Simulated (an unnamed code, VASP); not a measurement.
## Al2O3 (partly crystallised Al2O3 at 2000 K) in two plane-wave programs

One calculation is typed for both programs; each brings its own data sets. How far apart do they land? Of the first pair: The structure shown is the start of the unnamed-code relaxation below; VASP solves that cell, so the two are compared at the walk's first step.

Method: plane waves, with VASP 6.6.1 beside it; PBE, in the unnamed code.

## Step 1: Set-up

The cell holds 150 atoms: 60 Al and 90 O. Its edges and angles: a = 11.325 Å, b = 11.325 Å, c = 11.325 Å, α = 90.0°, β = 90.0°, γ = 90.0°. As first built, before any earlier steps moved the atoms or strained the cell (in the runner's words): 150 atoms (60 Al, 90 O) placed at random at 3 g/cm^3, melted at 5000 K for 10 ps at fixed volume with the Morse and Coulomb pair potential with partial charges (Pedone, Malavasi, Menziani, Cormack and Segre, J. Phys. Chem. B 110, 11780 (2006)). Snapshot at the end of a hold of 10 ps at 2000 K and zero pressure.

## Step 2: unnamed code: relaxation, PBE

The unnamed code runs on its default PAW (the set named soft_2) files.

The two programs are compared at the cell with which this relaxation starts, whose forces are those of its first step.

input.yaml reads:

```yaml
crystal:
  lattice:
    - [11.32468, 0.0, 0.0]
    - [0.0, 11.32468, 0.0]
    - [0.0, 0.0, 11.32468]
  atoms:
    - { symbol: Al, position: [0.33603, 0.95046, 0.7202] }
    - { symbol: Al, position: [0.30046, 0.99129, 0.15804] }
    - { symbol: Al, position: [0.26788, 0.66269, 0.40821] }
    - { symbol: Al, position: [0.77898, 0.93524, 0.76681] }
    - { symbol: Al, position: [0.80551, 0.94629, 0.23224] }
    - { symbol: Al, position: [0.2029, 0.42629, 0.21842] }
    - { symbol: Al, position: [0.58659, 0.30318, 0.69864] }
    - { symbol: Al, position: [0.84143, 0.19745, 0.80919] }
    - { symbol: Al, position: [0.37103, 0.23496, 0.57866] }
    - { symbol: Al, position: [0.14821, 0.80471, 0.2333] }
    - { symbol: Al, position: [0.50809, 0.75414, 0.38345] }
    - { symbol: Al, position: [0.95378, 0.75993, 0.85562] }
    - { symbol: Al, position: [0.43731, 0.77691, 0.61386] }
    - { symbol: Al, position: [0.57012, 0.03977, 0.35267] }
    - { symbol: Al, position: [0.0651, 0.2478, 0.17462] }
    - { symbol: Al, position: [0.32614, 0.58439, 0.95904] }
    - { symbol: Al, position: [0.062, 0.76825, 0.58265] }
    - { symbol: Al, position: [0.72799, 0.7973, 0.00102] }
    - { symbol: Al, position: [0.27038, 0.62541, 0.66906] }
    - { symbol: Al, position: [0.69472, 0.49285, 0.2554] }
    - { symbol: Al, position: [0.43652, 0.47664, 0.52298] }
    - { symbol: Al, position: [0.6679, 0.76908, 0.63306] }
    - { symbol: Al, position: [0.32289, 0.24644, 0.05874] }
    - { symbol: Al, position: [0.74468, 0.71073, 0.25194] }
    - { symbol: Al, position: [0.83823, 0.19362, 0.57906] }
    - { symbol: Al, position: [0.34467, 0.3843, 0.80407] }
    - { symbol: Al, position: [0.18903, 0.8241, 0.94471] }
    - { symbol: Al, position: [0.96821, 0.46684, 0.3088] }
    - { symbol: Al, position: [0.07922, 0.28641, 0.67738] }
    - { symbol: Al, position: [0.46036, 0.51694, 0.26681] }
[... 114 atom lines left out ...]
    - { symbol: O, position: [0.9413, 0.67945, 0.52676] }
    - { symbol: O, position: [0.11983, 0.69181, 0.86834] }
    - { symbol: O, position: [0.39557, 0.36936, 0.19929] }
    - { symbol: O, position: [0.8431, 0.46161, 0.54547] }
    - { symbol: O, position: [0.68926, 0.6163, 0.65541] }
    - { symbol: O, position: [0.06888, 0.47153, 0.43988] }
kpoints:
  mp_grid: { grid: [1, 1, 1] }
hamiltonian:
  xc: pbe
scf:
  occupations: { method: fermi_dirac, width: 0.172 }
output:
  forces: true
relax:
  f_tol: 0.05
  max_steps: 120
```

Command:

```console
dft run input.yaml --threads 4 --pin off --max-ram 8192MiB --backend cpu --events-out ev --progress --plain --runs-dir out
```

Numbers of over 12 decimals in the logs are rounded to 6 here.

The log of the run:

```text
band count auto-derived: 523 (N_el = 720.0; filled up to band 360; 510 by the electrons, moments and atoms)
Engine: dft, aarch64-unknown-linux-gnu
Pseudopotentials: kind: paw
Pseudopotential: Al, paw, valence charge 3, recommended cutoff 420 eV (normal), Al.paw
Pseudopotential: O, paw, valence charge 6, recommended cutoff 420 eV (normal), O.paw
Functional definition: PBE
  parameter kappa = 0.804
  parameter beta = 0.066725
  exchange = pbe_x(kappa = kappa, mu = beta*pi^2/3)
  correlation = pbe_c(beta = beta)
Crystal: 150 atoms, lattice volume = 1452.372 Å³
Basis set: ecut = 420 eV, 28425 PW (Γ), exchange–correlation on 160×160×160 points (8 copies of the dense FFT grid, shifted against one another)
Bands: 523, of which v1, the nominal top of the filled ones, is band 360 counted from 1 (359 counted from 0)
Symmetry: 1 space group operations
Space group: P1 (ITA 1), of the structure as read, at distance tolerance 1.1e-4 Å
k-points: 1
Non-local potential: Al, projectors of the file, l = 0: 2, l = 1: 2, l = 2: 1
Non-local potential: O, projectors of the file, l = 0: 2, l = 1: 2, l = 2: 1
PAW form: soft (Blöchl's): semilocal exchange-correlation on the pseudo side does not see the compensation charge
PAW one-centre angular grid: Al, 110 points (default); XC on 64 Gauss nodes
PAW one-centre angular grid: O, 110 points (default); XC on 64 Gauss nodes
Initial density: superposition of atomic densities (neutral atoms: chi_scale 0, normalization atom), corrected by the library's trained network
Initial wavefunctions: pseudopotential atomic-orbital guess
Functional: x = pbe(κ = 0.804, μ = 0.219515), c = pbe(β = 0.066725)
SCF iter   1: F=—  HF=-83470.161137 eV  |F-HF|=—  |Δ(HF+E_count)|=         —  Δρ=3.28e-3  dr2=2.19e-1  ethr=1.77e-3  ⟨swp⟩=5.0  Hψ=2179  notcnv=0  defer=113
preconditioner: auto → Resta (q_TF=auto, 2.427 Å⁻¹)  ε∞=3.7  [insulator: Δε(μ)=1.703 eV  Ē_g=16.056 eV  σ=0.172 eV  W_gap=0.99  n_scr=364 (ndim 8)  ℏωp=26.1 eV  f_vac=0.007  D(μ)=0.20/eV (n_scr^D=0)  ε∞_Penn≈3.7]
SCF iter   2: F=—  HF=-83470.136564 eV  |F-HF|=—  |Δ(HF+E_count)|=   2.46e-2  Δρ=1.72e-3  dr2=7.57e-2  ethr=3.04e-5  ⟨swp⟩=3.0  Hψ=891  notcnv=0  defer=113
SCF iter   3: F=—  HF=-83470.131408 eV  |F-HF|=—  |Δ(HF+E_count)|=   5.16e-3  Δρ=4.78e-4  dr2=5.39e-3  ethr=1.05e-5  ⟨swp⟩=2.0  Hψ=659  notcnv=0  defer=113
SCF iter   4: F=—  HF=-83470.127758 eV  |F-HF|=—  |Δ(HF+E_count)|=   3.65e-3  Δρ=1.48e-4  dr2=6.14e-4  ethr=7.48e-7  ⟨swp⟩=3.0  Hψ=884  notcnv=0  defer=113
iter 5 did not close the SCF: its close was put off for the readings that it lacked (scf_convergence_deferred on its scf_iter line)
SCF iter   5: F=-83470.127665 eV  HF=-83470.127688 eV  |F-HF|=2.38e-5  |Δ(HF+E_count)|=   7.00e-5  Δρ=4.11e-5  dr2=4.34e-5  ethr=8.52e-8  ⟨swp⟩=2.0  Hψ=632  notcnv=0  defer=113
SCF iter   6: F=-83470.127683 eV  HF=-83470.127685 eV  |F-HF|=2.57e-6  |Δ(HF+E_count)|=   3.19e-6  Δρ=1.47e-5  dr2=4.22e-6  ethr=6.03e-9  ⟨swp⟩=2.0  Hψ=1491  notcnv=0
SCF 1 converged in 6 iterations: F = -83470.127683 eV  dr2 = 4.22e-6
  greatest PAW one-centre occupation: 0.874 electrons in one spin orbital (limit 2), on the O atom at site 115 (counted from 0), in its partial waves of l = 0
relax step   1: F+E_penalty+E_count = -83470.12768258 eV  Δ(F+E_penalty+E_count) = +0.000e0 eV  max|allowed force component| = 1.040e1 eV/Å  Δτ_max = 0.0000 Å  (6 SCF iters, dr2 threshold 6.25e-5 eV, accepted)
Initial density: handed on by an earlier stage of this run
Initial wavefunctions: those handed on with the density
iter 1 solved again at ethr=3.39e-4 eV; its pass at ethr=3.10e-3 eV (dr2=2.44e0 eV) is discarded
SCF iter   1: F=—  HF=-83494.229564 eV  |F-HF|=—  |Δ(HF+E_count)|=         —  Δρ=1.36e-2  dr2=2.45e0  ethr=3.39e-4  ⟨swp⟩=1.0  Hψ=1971  notcnv=0  defer=130
preconditioner: auto → Resta (q_TF=auto, 2.427 Å⁻¹)  ε∞=3.6  [insulator: Δε(μ)=2.230 eV  Ē_g=16.180 eV  σ=0.172 eV  W_gap=1.00  n_scr=364 (ndim 8)  ℏωp=26.1 eV  f_vac=0.008  D(μ)=0.05/eV (n_scr^D=0)  ε∞_Penn≈3.6]
SCF iter   2: F=—  HF=-83493.610285 eV  |F-HF|=—  |Δ(HF+E_count)|=   6.19e-1  Δρ=6.70e-3  dr2=6.66e-1  ethr=3.39e-4  ⟨swp⟩=2.0  Hψ=740  notcnv=0  defer=130
SCF iter   3: F=—  HF=-83493.422432 eV  |F-HF|=—  |Δ(HF+E_count)|=   1.88e-1  Δρ=1.01e-3  dr2=2.04e-2  ethr=9.25e-5  ⟨swp⟩=2.0  Hψ=652  notcnv=0  defer=130
SCF iter   4: F=—  HF=-83493.416398 eV  |F-HF|=—  |Δ(HF+E_count)|=   6.03e-3  Δρ=2.93e-4  dr2=2.19e-3  ethr=2.84e-6  ⟨swp⟩=2.0  Hψ=801  notcnv=0  defer=133
SCF iter   5: F=—  HF=-83493.416081 eV  |F-HF|=—  |Δ(HF+E_count)|=   3.18e-4  Δρ=7.60e-5  dr2=1.72e-4  ethr=3.04e-7  ⟨swp⟩=2.0  Hψ=646  notcnv=0  defer=133
SCF iter   6: F=-83493.416042 eV  HF=-83493.416051 eV  |F-HF|=9.61e-6  |Δ(HF+E_count)|=   2.95e-5  Δρ=2.98e-5  dr2=1.34e-5  ethr=1.39e-8  ⟨swp⟩=2.0  Hψ=1513  notcnv=0
SCF 2 converged in 6 iterations: F = -83493.416042 eV  dr2 = 1.34e-5
[...]
- { symbol: Al, position: [0.473947, 0.792172, 0.891789] }
    - { symbol: Al, position: [0.090429, 0.584896, 0.033354] }
    - { symbol: Al, position: [0.055450, 0.00728049, 0.306280] }
    - { symbol: Al, position: [0.568027, 0.294891, 0.173509] }
    - { symbol: Al, position: [0.596458, 0.560536, 0.035509] }
    - { symbol: Al, position: [0.320953, 0.965221, 0.443562] }
    - { symbol: Al, position: [0.566239, 0.299929, 0.921006] }
    - { symbol: Al, position: [0.820367, 0.337043, 0.069661] }
    - { symbol: Al, position: [0.061436, 0.311905, 0.931515] }
    - { symbol: Al, position: [0.581050, 0.280931, 0.434941] }
    - { symbol: Al, position: [0.971070, 0.493179, 0.545093] }
    - { symbol: Al, position: [0.838702, 0.572029, 0.909767] }
    - { symbol: Al, position: [1.008167, 0.740203, 0.396533] }
    - { symbol: Al, position: [0.707901, 0.527842, 0.531516] }
    - { symbol: Al, position: [0.219145, 0.422132, 0.430896] }
    - { symbol: Al, position: [0.827043, 0.193815, 0.305071] }
    - { symbol: Al, position: [0.483830, 0.038905, 0.996598] }
    - { symbol: O, position: [0.470371, 0.955046, 0.381822] }
    - { symbol: O, position: [0.804903, 0.832947, 0.882601] }
    - { symbol: O, position: [0.444229, 0.596198, 0.650421] }
    - { symbol: O, position: [0.329199, 0.127686, 0.448655] }
    - { symbol: O, position: [0.529239, 0.188990, 0.055246] }
    - { symbol: O, position: [0.861663, 0.035716, 0.101131] }
    - { symbol: O, position: [0.072125, 0.467828, 0.164767] }
    - { symbol: O, position: [0.688440, 0.602912, 0.908204] }
    - { symbol: O, position: [0.248610, 0.543134, 0.047525] }
    - { symbol: O, position: [0.190893, 0.285296, 0.810944] }
    - { symbol: O, position: [0.840791, 0.424541, 0.220342] }
    - { symbol: O, position: [0.555011, 0.746625, 0.766665] }
    - { symbol: O, position: [0.188634, 0.295942, 0.313548] }
    - { symbol: O, position: [0.551749, 0.173667, 0.802759] }
    - { symbol: O, position: [0.220504, 0.941198, 0.565289] }
    - { symbol: O, position: [0.186072, 0.295270, 0.545604] }
    - { symbol: O, position: [0.971185, 0.259219, 0.303476] }
    - { symbol: O, position: [0.785565, 0.843347, 0.366765] }
    - { symbol: O, position: [0.524374, 0.200931, 0.563637] }
    - { symbol: O, position: [0.461496, 0.948469, 0.867383] }
    - { symbol: O, position: [0.742143, 0.223312, 0.956161] }
    - { symbol: O, position: [0.967589, 0.260802, 0.061322] }
    - { symbol: O, position: [0.923918, 0.663363, 1.015151] }
    - { symbol: O, position: [0.519027, 0.193881, 0.303862] }
[...]
- { symbol: O, position: [0.579471, 0.778322, 0.271046] }
    - { symbol: O, position: [0.745341, 0.242659, 0.690148] }
    - { symbol: O, position: [0.956948, 0.650740, 0.518791] }
    - { symbol: O, position: [0.113900, 0.703945, 0.905446] }
    - { symbol: O, position: [0.393953, 0.359006, 0.179798] }
    - { symbol: O, position: [0.830858, 0.440849, 0.523352] }
    - { symbol: O, position: [0.690802, 0.608276, 0.664055] }
    - { symbol: O, position: [0.054816, 0.453974, 0.413829] }
```

The job ended after 4.9 min (4 threads of Arm Neoverse V1, shared host; peak memory 2.2 GiB).

## Step 3: VASP: single point, PBE, start cell, pair 1

The same cell, functional, mesh and smearing now go to VASP, with its own data sets.

Lines of VASP's logs that name or quote its potential files are left out.

INCAR reads:

```
SYSTEM = Al2O3
PREC = Accurate
ENCUT = 520
EDIFF = 1E-06
NELM = 120
ISMEAR = -1
SIGMA = 0.172
LREAL = Auto
ALGO = Normal
GGA = PE
NBANDS = 480
LORBIT = 11
LWAVE = .FALSE.
LCHARG = .FALSE.
ISIF = 2
LASPH = .TRUE.
GGA_COMPAT = .FALSE.
EFERMI = MIDGAP
NCORE = 4
```

POSCAR reads:

```
Al2O3
1.0
   11.3246800000      0.0000000000      0.0000000000
    0.0000000000     11.3246800000      0.0000000000
    0.0000000000      0.0000000000     11.3246800000
Al O
60 90
Direct
    0.3360271549      0.9504639425      0.7201969504
    0.3004588209      0.9912862880      0.1580442008
    0.2678839490      0.6626942218      0.4082057948
    0.7789800683      0.9352405543      0.7668119541
    0.8055062041      0.9462872240      0.2322361427
    0.2029019805      0.4262901910      0.2184167676
    0.5865861110      0.3031785446      0.6986422574
    0.8414277490      0.1974537029      0.8091884274
    0.3710303514      0.2349558663      0.5786565272
    0.1482072783      0.8047114797      0.2332957752
    0.5080938269      0.7541405143      0.3834457133
    0.9537841246      0.7599331725      0.8556179954
    0.4373103699      0.7769137848      0.6138628200
    0.5701176545      0.0397715432      0.3526722168
    0.0650967621      0.2478039115      0.1746186206
    0.3261372507      0.5843873734      0.9590381362
    0.0619973368      0.7682512883      0.5826478099
    0.7279940802      0.7973028818      0.0010243115
    0.2703829159      0.6254128152      0.6690608476
    0.6947216169      0.4928527782      0.2553979450
    0.4365156455      0.4766403996      0.5229816648
    0.6679040821      0.7690813339      0.6330598304
    0.3228877107      0.2464440496      0.0587389666
    0.7446832935      0.7107308992      0.2519364786
    0.8382311906      0.1936213650      0.5790627197
    0.3446719907      0.3843022496      0.8040668699
    0.1890296238      0.8241027561      0.9447066054
    0.9682127884      0.4668387981      0.3088034276
    0.0792163664      0.2864098588      0.6773789635
    0.4603573788      0.5169417591      0.2668066559
[... 114 atom lines left out ...]
    0.9412981206      0.6794540773      0.5267610211
    0.1198267854      0.6918076272      0.8683424167
    0.3955696761      0.3693614301      0.1992903994
    0.8430966703      0.4616112773      0.5454723665
    0.6892556787      0.6162999749      0.6554092478
    0.0688761184      0.4715276723      0.4398799789
```

KPOINTS reads:

```
Automatic mesh
0
Gamma
1 1 1
0 0 0
```

Potentials, in the order of the species: Al and O (PBE family, release 64).

Command:

```console
mpirun -np 16 vasp_gam
```

The log of the run:

```text
[banner, memory and clock lines left out]
running   16 mpi-ranks, on    1 nodes
[...]
LDA part: xc-table for (Slater+PW92), standard interpolation
 POSCAR, INCAR and KPOINTS ok, starting setup
[...]
entering main loop
       N       E                     dE             d eps       ncg     rms          rms(c)
DAV:   1     0.601974006906E+04    0.60197E+04   -0.42936E+05   968   0.150E+03
DAV:   2    -0.703208280406E+03   -0.67229E+04   -0.64484E+04  1168   0.362E+02
DAV:   3    -0.119963053591E+04   -0.49642E+03   -0.49235E+03  1160   0.102E+02
DAV:   4    -0.120751407096E+04   -0.78835E+01   -0.78554E+01  1128   0.142E+01
[...]
DAV:  16    -0.104759510197E+04    0.10739E-04   -0.35047E-05  1136   0.203E-02    0.791E-03
DAV:  17    -0.104759510175E+04    0.21591E-06   -0.25533E-05  1144   0.124E-02    0.765E-03
DAV:  18    -0.104759510174E+04    0.14443E-07   -0.69622E-06  1064   0.477E-03
   1 F= -.10475951E+04 E0= -.10475623E+04  d E =-.656450E-01
```

Parts of OUTCAR (step 3):

```text
  FREE ENERGIE OF THE ION-ELECTRON SYSTEM (eV)
  ---------------------------------------------------
  free  energy   TOTEN  =     -1047.5951017368 eV

  energy  without entropy=    -1047.5294567756  energy(sigma->0) =    -1047.56227926
```

The run ends at a pressure of 13.26 GPa, with forces up to 12 eV/Å.

## Step 4: Differences

Known differences besides the potentials themselves: the cutoff is 420 eV in the unnamed code and 520 eV in VASP (PREC = Accurate, projectors in real space). Total energies have different zeros and are not compared.

Forces on 8 of the 150 atoms, those with the largest forces and the largest differences (eV/Å; atoms numbered as in POSCAR):

```csv
atom,"unnamed code x, y, z","VASP x, y, z"
Al42,"3.626, 6.767, -6.331","3.609, 6.866, -6.388"
Al44,"-5.373, -3.383, -7.513","-5.436, -3.366, -7.613"
Al55,"9.872, -2.256, 0.436","10.029, -2.250, 0.422"
Al60,"-10.402, 3.297, 4.040","-10.539, 3.310, 4.051"
O68,"-9.996, 3.427, -0.629","-10.159, 3.472, -0.651"
O86,"6.618, 1.321, 6.747","6.718, 1.317, 6.847"
O108,"0.916, -9.643, -1.914","0.937, -9.785, -1.952"
O150,"-6.453, 1.646, -2.709","-6.596, 1.698, -2.789"
```

The forces differ by 36 meV/Å r.m.s., which is 1.5 % of the r.m.s. force of 2.499 eV/Å (both taken over all components).

## Step 5: unnamed code: relaxation, PBE

This run makes the geometry at which the two programs are then compared.

The structure compared here is the end of the unnamed-code relaxation.

This is the run of step 2 again, met here at its other cell.

## Step 6: VASP: single point, PBE, relaxed atoms in a fixed cell, pair 2

The same cell, functional, mesh and smearing now go to VASP, with its own data sets.

INCAR is that of step 3.

POSCAR reads:

```
Al2O3
1.0
   11.3246800000      0.0000000000      0.0000000000
    0.0000000000     11.3246800000      0.0000000000
    0.0000000000      0.0000000000     11.3246800000
Al O
60 90
Direct
    0.3016900000      0.9391000000      0.7001700000
    0.2847300000      0.0106900000      0.1620500000
    0.3050800000      0.6564800000      0.3882400000
    0.8198200000      0.9418100000      0.7446400000
    0.8139800000      0.9467800000      0.2377500000
    0.2323800000      0.4393800000      0.1614500000
    0.5862600000      0.2878600000      0.6846400000
    0.8279500000      0.2125100000      0.8231900000
    0.3526900000      0.2126900000      0.5834400000
    0.1949200000      0.7969200000      0.2254000000
    0.5093500000      0.8033000000      0.4064300000
    0.9594300000      0.7774100000      0.8918500000
    0.4544000000      0.7709000000      0.6275400000
    0.5285600000      0.0342600000      0.2634100000
    0.0781600000      0.2559900000      0.1812000000
    0.3281000000      0.5992000000      0.9323200000
    0.9753600000      0.7407900000      0.6485700000
    0.7078700000      0.8491100000      0.0050600000
    0.2726500000      0.6319300000      0.6644400000
    0.7130300000      0.4956600000      0.2681200000
    0.4354300000      0.4816700000      0.5377300000
    0.6769300000      0.7729200000      0.6652900000
    0.3460900000      0.2466000000      0.0581000000
    0.7261000000      0.7182700000      0.2783100000
    0.8218700000      0.1977300000      0.5628400000
    0.3204600000      0.3778400000      0.7991200000
    0.1927300000      0.8380300000      0.9486700000
    0.9715800000      0.4905900000      0.2793600000
    0.0682500000      0.2820400000      0.6798700000
    0.4426400000      0.4902300000      0.2738200000
[... 114 atom lines left out ...]
    0.9569500000      0.6507400000      0.5187900000
    0.1139000000      0.7039400000      0.9054500000
    0.3939500000      0.3590100000      0.1798000000
    0.8308600000      0.4408500000      0.5233500000
    0.6908000000      0.6082800000      0.6640500000
    0.0548200000      0.4539700000      0.4138300000
```

KPOINTS is that of step 3.

Command:

```console
mpirun -np 16 vasp_gam
```

The log of the run:

```text
[... set-up lines as in an earlier step ...]
 entering main loop
       N       E                     dE             d eps       ncg     rms          rms(c)
DAV:   1     0.599591178808E+04    0.59959E+04   -0.42856E+05   968   0.150E+03
DAV:   2    -0.751550265930E+03   -0.67475E+04   -0.64942E+04  1176   0.362E+02
DAV:   3    -0.123614087346E+04   -0.48459E+03   -0.48104E+03  1160   0.997E+01
DAV:   4    -0.124385137619E+04   -0.77105E+01   -0.76832E+01  1144   0.140E+01
[...]
DAV:  17    -0.110250626546E+04    0.26412E-05   -0.19493E-05  1152   0.119E-02    0.103E-02
DAV:  18    -0.110250626536E+04    0.95381E-07   -0.16409E-05  1120   0.732E-03    0.497E-03
DAV:  19    -0.110250626478E+04    0.58411E-06   -0.19355E-06   752   0.336E-03
   1 F= -.11025063E+04 E0= -.11025061E+04  d E =-.310272E-03
```

Parts of OUTCAR (step 6):

```text
  FREE ENERGIE OF THE ION-ELECTRON SYSTEM (eV)
  ---------------------------------------------------
  free  energy   TOTEN  =     -1102.5062647783 eV

  energy  without entropy=    -1102.5059545065  energy(sigma->0) =    -1102.50610964
```

The run ends at a pressure of 2.30 GPa, with forces up to 0.040 eV/Å.

## Step 7: Differences

The two programs side by side:

```csv
quantity,unnamed code,VASP,difference
gap on the k mesh (eV),3.556,3.537,+0.019
```

The largest component of a force difference here is 30 meV/Å. A gap on the mesh is an upper bound, since the band edges may lie between its points.

## Step 8: Results

| Property | Result |
| --- | --- |
| r.m.s. force difference (single point, PBE, start cell, pair 1) | 1.5 % of the r.m.s. force |
| difference in gap on the k mesh (single point, PBE, relaxed atoms in a fixed cell, pair 2) | 0.019 eV |
| r.m.s. force difference (single point, PBE, relaxed atoms in a fixed cell, pair 2) | 8.9 meV/Å |

In words: The r.m.s. force difference is 8.9 meV/Å (single point, PBE, relaxed atoms in a fixed cell, pair 2), within the 12 meV/Å picked in this series as the mark of a large difference. Such differences can come from data sets, numerical settings and the points named under the comparisons, not from the functional's error against experiment.

[Lines on the potential files, build, host, timing and source positions are cut from VASP's logs without a mark.]

[Logs are printed without paths, hosts, clocks, repeated set-up lines and the standing remarks that a program may print on its own settings, such as how far it seeks lower states.]

[Hosts, paths, dates, database ids (printed as entryN), source tags and the programs' standing remarks are cut or masked in the printed files.]

[VASP runs that did not converge can be left out without a line of their own.]
